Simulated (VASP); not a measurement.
# YHSe (P-6m2) in VASP: a series of runs

Runs on YHSe. Level: r2SCAN. Tasks: single point, relaxation of cell and atoms.

All numbers are computed with VASP 6.6.1; they aren't measurements. Logs are shortened: lines on timing, memory, paths and dates and some standing lists are left out, and cuts for length are marked.

## 1. The cell of the first run

The structure is hexagonal, space group P-6m2 (No. 187). The conventional cell has a = 3.839 Å, b = 3.839 Å, c = 3.921 Å, α = 90.00°, β = 90.00°, γ = 120.00°. Within 3.0 Å of Y (site symmetry -6m2) lie 3 H at 2.22 Å and 6 Se at 2.96 Å. H (site symmetry -6m2) has 3 Y at 2.22 Å and 6 Se at 2.96 Å within 3.0 Å. Within 4.0 Å of Se (site symmetry -6m2) lie 6 H at 2.96 Å and 6 Y at 2.96 Å and 8 Se at 3.84 to 3.92 Å.

## 2. Single point, r2SCAN

POSCAR reads:

```
YHSe
1.0
    3.8389785089      0.0000028853      0.0000000000
   -1.9194917532      3.3246514706      0.0000000000
    0.0000000000      0.0000000000      3.9208878826
Y H Se
1 1 1
Direct
    0.0000000000      0.0000000000      0.0000000000
    0.3333333333      0.6666666667      0.0000000000
    0.6666666667      0.3333333333      0.5000000000
```

INCAR.step1 reads:

```
ALGO = Normal ; EDIFF = 1E-4
ENCUT = 520 ; GGA = PE
ISMEAR = 0 ; LASPH = T
LCHARG = F ; LREAL = F
LWAVE = T ; NBANDS = 16
NELM = 100 ; PREC = Accurate
SIGMA = 0.01
```

INCAR.step2 reads:

```
ALGO = Normal ; EDIFF = 1E-6
ENCUT = 520 ; ISIF = 2
ISMEAR = 0 ; ISTART = 1
LASPH = T ; LCHARG = F
LMIXTAU = T ; LREAL = F
LWAVE = F ; METAGGA = R2SCAN
NBANDS = 16 ; NELM = 100
PREC = Accurate ; SIGMA = 0.01
```

KPOINTS reads:

```
k-points
0
Gamma
  5 5 4
```

Potentials or basis: VASP PAW PBE potentials, release 64 (Y_sv, H, Se).

Run with:

```
$ cat potpaw_PBE.64/Y_sv/POTCAR potpaw_PBE.64/H/POTCAR potpaw_PBE.64/Se/POTCAR > POTCAR
$ cp INCAR.step1 INCAR
$ mpirun -np 1 vasp_std > vasp.out
$ cp INCAR.step2 INCAR
$ mpirun -np 1 vasp_std > vasp.out
```

OUTCAR:

```text
EDIFF = 1E-6
   ENCUT = 520
   ISIF = 2
   ISMEAR = 0
   ISTART = 1
   LASPH = T
   LREAL = F
   METAGGA = R2SCAN
   NELM = 100
   PREC = Accurate

 ion  position               nearest neighbor table
   1  0.000  0.000  0.000-   2 2.22   2 2.22   2 2.22   3 2.96   3 2.96   3 2.96   3 2.96   3 2.96
                             3 2.96
   2  0.333  0.667  0.000-   1 2.22   1 2.22   1 2.22
   3  0.667  0.333  0.500-   1 2.96   1 2.96   1 2.96   1 2.96   1 2.96   1 2.96

  LATTYP: Found a hexagonal cell.
 ALAT       =     3.8389785089
 C/A-ratio  =     1.0213362418

  Lattice vectors:

 A1 = (   3.8389785089,   0.0000028853,   0.0000000000)
 A2 = (  -1.9194917532,   3.3246514706,   0.0000000000)
 A3 = (   0.0000000000,   0.0000000000,   3.9208878826)

Analysis of symmetry for initial positions (statically):
=====================================================================
 Subroutine PRICEL returns:
 Original cell was already a primitive cell.

 Routine SETGRP: Setting up the symmetry group for a
 hexagonal supercell.

 Subroutine GETGRP returns: Found 12 space group operations
 (whereof 12 operations were pure point group operations)
 out of a pool of 24 trial point group operations.

The static configuration has the point symmetry D_3h.

Analysis of symmetry for dynamics (positions and initial velocities):
=====================================================================
 Subroutine PRICEL returns:
 Original cell was already a primitive cell.

 Routine SETGRP: Setting up the symmetry group for a
 hexagonal supercell.

 Subroutine GETGRP returns: Found 12 space group operations
 (whereof 12 operations were pure point group operations)
 out of a pool of 24 trial point group operations.

The dynamic configuration has the point symmetry D_3h.

 Subroutine INISYM returns: Found 12 space group operations
 (whereof 12 operations are pure point group operations),
 and found     1 'primitive' translations

----------------------------------------------------------------------------------------

                                     Primitive cell

  volume of cell :      50.0434

  direct lattice vectors                    reciprocal lattice vectors
     3.838978509  0.000002885  0.000000000     0.260485846  0.150391835  0.000000000
    -1.919491753  3.324651471  0.000000000    -0.000000226  0.300783278  0.000000000
     0.000000000  0.000000000  3.920887883     0.000000000  0.000000000  0.255044273

  length of vectors
     3.838978509  3.838978509  3.920887883     0.300783278  0.300783278  0.255044273

  position of ions in fractional coordinates (direct lattice)
     0.000000000  0.000000000  0.000000000
     0.333333333  0.666666667  0.000000000
     0.666666667  0.333333333  0.500000000

  ion indices of the primitive-cell ions
   primitive index   ion index
                 1           1
                 2           2
                 3           3

----------------------------------------------------------------------------------------

 KPOINTS: k-points

Automatic generation of k-mesh.
 Grid dimensions read from file:
 generate k-points for:    5    5    4

 Generating k-lattice:

  Cartesian coordinates                     Fractional coordinates (reciprocal lattice)
     0.052097169  0.030078367  0.000000000     0.200000000  0.000000000  0.000000000
    -0.000000045  0.060156656  0.000000000     0.000000000  0.200000000  0.000000000
     0.000000000  0.000000000  0.063761068     0.000000000  0.000000000  0.250000000

  Length of vectors
     0.060156656  0.060156656  0.063761068

  Shift w.r.t. Gamma in fractional coordinates (k-lattice)
     0.000000000  0.000000000  0.000000000

 Subroutine IBZKPT returns following result:
 ===========================================

 Found     15 irreducible k-points:

 Following reciprocal coordinates:
            Coordinates               Weight
  0.000000  0.000000  0.000000      1.000000
  0.200000  0.000000  0.000000      6.000000
  0.400000  0.000000  0.000000      6.000000
  0.200000  0.200000  0.000000      6.000000
  0.400000  0.200000  0.000000      6.000000
  0.000000  0.000000  0.250000      2.000000
  0.200000  0.000000  0.250000     12.000000
  0.400000  0.000000  0.250000     12.000000
  0.200000  0.200000  0.250000     12.000000
  0.400000  0.200000  0.250000     12.000000
  0.000000  0.000000  0.500000      1.000000
  0.200000  0.000000  0.500000      6.000000
  0.400000  0.000000  0.500000      6.000000
  0.200000  0.200000  0.500000      6.000000
  0.400000  0.200000  0.500000      6.000000
   k-points           NKPTS =     15   k-points in BZ     NKDIM =     15   number of bands    NBANDS=     16
   number of dos      NEDOS =    301   number of ions     NIONS =      3
   total plane-waves  NPLWV =  27000
   dimension x,y,z NGX =    30 NGY =   30 NGZ =   30
   dimension x,y,z NGXF=    60 NGYF=   60 NGZF=   60
   ions per type =               1   1   1
   NGX,Y,Z   is equivalent  to a cutoff of  12.99, 12.99, 12.72 a.u.
   NGXF,Y,Z  is equivalent  to a cutoff of  25.98, 25.98, 25.44 a.u.
 SYSTEM =  unknown system
   PREC   = accura    normal or accurate (medium, high low for compatibility)
   ISTART =      1    job   : 0-new  1-cont  2-samecut
   ICHARG =      0    charge: 1-file 2-atom 10-const
   ISPIN  =      1    spin polarized calculation?
   LNONCOLLINEAR =      F non collinear calculations
   LSORBIT =      F    spin-orbit coupling
   LASPH  =      T    aspherical Exc in radial PAW
   ENCUT  =  520.0 eV  38.22 Ry    6.18 a.u.   7.14  7.14  7.29*2*pi/ulx,y,z
   NELM   =    100;   NELMIN=  2; NELMDL=  0     # of ELM steps
   EDIFF  = 0.1E-05   stopping-criterion for ELM
   LREAL  =      F    real-space projection
   EDIFFG = 0.1E-04   stopping-criterion for IOM
   NSW    =      0    number of steps for IOM
   IBRION =     -1    ionic relax: 0-MD 1-quasi-New 2-CG
   NFREE  =      0    steps in history (QN), initial steepest desc. (CG)
   ISIF   =      2    stress and relaxation
   ISYM   =      2    0-nonsym 1-usesym 2-fastsym
   POTIM  = 0.5000    time-step for ionic-motion
   TEBEG  =    0.0;   TEEND  =   0.0 temperature during run
   PSTRESS=    0.0 pullay stress
   NELECT =      18.0000    total number of electrons
   NUPDOWN=      -1.0000    fix difference up-down
   EMIN   =  10.00;   EMAX   =-10.00  energy-range for DOS
   EFERMI =   0.00;   METHOD = LEGACY
   ISMEAR =     0;   SIGMA  =   0.01  broadening in eV -4-tet -1-fermi 0-gaus
   EFERMI_NEDOS =   21; number of points for ismear=-14 and -15
   IALGO  =     38    algorithm
   IMIX   =      4    mixing-type and parameters
     AMIX     =   0.40;   BMIX     =  1.00
     AMIX_MAG =   1.60;   BMIX_MAG =  1.00
  volume/ion in A,a.u.               =      16.68       112.57
  Fermi-wavevector in a.u.,A,eV,Ry     =   1.164261  2.200133 18.442734  1.355503
  Thomas-Fermi vector in A             =   2.300801
   LORBIT       =      0    0 simple, 1 ext, 2 COOP (PROOUT), +10 PAW based schemes
   METAGGA = R2SCAN    functional components
   LHFCALC =     F    Hartree Fock is set to
   AEXX    =    0.0000 exact exchange contribution
   IVDW    =     0    specifies the selected vdW correction
   LEPSILON=     F    determine dielectric tensor
   LRPA    =     F    only Hartree local field effects (RPA)
 non-spin polarized calculation
 Gauss-broadening in eV      SIGMA  =   0.01
  energy-cutoff  :      520.00
  volume of cell :       50.04
 maximum number of plane-waves:      1365
 NGX is ok and might be reduce to    30
   NGX = 15   NGY = 15   NGZ = 15

 number of electron      18.0000002 magnetization

 Free energy of the ion-electron system (eV)
  ---------------------------------------------------
  ext. energy  EPLUGINS =         0.00000000
  ---------------------------------------------------
  free energy    TOTEN  =       -43.05249318 eV

  energy without entropy =      -43.05249318  energy(sigma->0) =      -43.05249318

 E-fermi :   3.7245     XC(G=0): -10.7366

 val. band max:        3.6567223881   @ k =   0.0000   0.0000   0.5000
 cond. band min:       5.7341862602   @ k =   0.0000   0.0000   0.0000
 fundamental gap:      2.0774638721
 Fermi energy:         3.7245321317

 k-point     1 :       0.0000    0.0000    0.0000
  band No.  band energies     occupation
      1     -39.7966      2.00000
      2     -19.1177      2.00000
      3     -19.0093      2.00000
      4     -19.0093      2.00000
      5      -9.8289      2.00000
      6       0.1385      2.00000
[... 8 lines left out ...]
     15      11.5262      0.00000
     16      13.4295      0.00000

 k-point     2 :       0.2000    0.0000    0.0000
  band No.  band energies     occupation
      1     -39.7888      2.00000
      2     -19.1258      2.00000
      3     -19.1026      2.00000
      4     -19.0314      2.00000
      5      -9.5184      2.00000
      6      -0.4159      2.00000
[... 8 lines left out ...]
     15      12.1439      0.00000
     16      13.9712      0.00000

 k-point     3 :       0.4000    0.0000    0.0000
  band No.  band energies     occupation
      1     -39.7763      2.00000
      2     -19.3053      2.00000
      3     -19.0781      2.00000
      4     -19.0668      2.00000
      5      -8.9788      2.00000
      6      -1.4248      2.00000
[... 8 lines left out ...]
     15      11.2536      0.00000
     16      14.5957      0.00000

 k-point     4 :       0.2000    0.2000    0.0000
  band No.  band energies     occupation
      1     -39.7787      2.00000
      2     -19.2411      2.00000
      3     -19.0922      2.00000
      4     -19.0828      2.00000
      5      -9.0894      2.00000
      6      -1.0356      2.00000
[... 8 lines left out ...]
     15      13.2288      0.00000
     16      13.8378      0.00000
[... 153 lines left out ...]
 k-point    13 :       0.4000    0.0000    0.5000
  band No.  band energies     occupation
      1     -39.7685      2.00000
      2     -19.2563      2.00000
      3     -19.2359      2.00000
      4     -19.0471      2.00000
      5      -8.8668      2.00000
      6      -0.5330      2.00000
[... 8 lines left out ...]
     15      11.8416      0.00000
     16      12.0462      0.00000

 k-point    14 :       0.2000    0.2000    0.5000
  band No.  band energies     occupation
      1     -39.7709      2.00000
      2     -19.2466      2.00000
      3     -19.1993      2.00000
      4     -19.0689      2.00000
      5      -8.8812      2.00000
      6      -0.8618      2.00000
[... 8 lines left out ...]
     15      11.2238      0.00000
     16      12.4528      0.00000

 k-point    15 :       0.4000    0.2000    0.5000
  band No.  band energies     occupation
      1     -39.7648      2.00000
      2     -19.2468      2.00000
      3     -19.2188      2.00000
      4     -19.1175      2.00000
      5      -8.8316      2.00000
      6      -0.0590      2.00000
[... 8 lines left out ...]
     15      10.9297      0.00000
     16      12.0408      0.00000

------------------------ aborting loop because EDIFF is reached ----------------------------------------

  FORCE on cell =-STRESS in cart. coord.  units (eV):
  Direction    XX          YY          ZZ          XY          YZ          ZX
  --------------------------------------------------------------------------------------
  -------------------------------------------------------------------------------------
  Total       -0.0077351     -0.0077351     -0.0113818      0.0000000      0.0000000      0.0000000
  in kB       -0.2476468     -0.2476468     -0.3643969      0.0000000      0.0000000      0.0000000
  external PRESSURE =      -0.2865635 kB  Pullay stress =       0.0000000 kB

 VOLUME and BASIS-vectors are now :
 -----------------------------------------------------------------------------
  energy-cutoff  :      520.00
  volume of cell :       50.04
      direct lattice vectors                 reciprocal lattice vectors
     3.838978509  0.000002885  0.000000000     0.260485846  0.150391835  0.000000000
    -1.919491753  3.324651471  0.000000000    -0.000000226  0.300783278  0.000000000
     0.000000000  0.000000000  3.920887883     0.000000000  0.000000000  0.255044273

 POSITION                                       TOTAL-FORCE (eV/Angst)
 -----------------------------------------------------------------------------------
      0.00000      0.00000      0.00000         0.000000      0.000000      0.000000
     -0.00000      2.21644      0.00000         0.000000     -0.000000      0.000000
      1.91949      1.10822      1.96044        -0.000000      0.000000      0.000000
 -----------------------------------------------------------------------------------
    total drift:                               -0.000000      0.000000      0.000000

  FREE ENERGIE OF THE ION-ELECTRON SYSTEM (eV)
  ---------------------------------------------------
  free  energy   TOTEN  =       -43.0524931828 eV

  energy  without entropy=      -43.0524931828  energy(sigma->0) =      -43.05249318
```

Wall time 2.8 min (1 thread of Intel Xeon 8259CL, shared host); peak memory 0.19 GiB.

What came out:

```
Free energy            : -43.0525 eV
Pressure               : 0.0 GPa
Band gap on the k mesh : 2.08 eV (least direct gap 2.35 eV)
```

Caveat: the PAW data sets were made with another functional, which shifts forces and pressure a little. A k mesh can miss the band edges.

(Continued in part 2 of 2.)
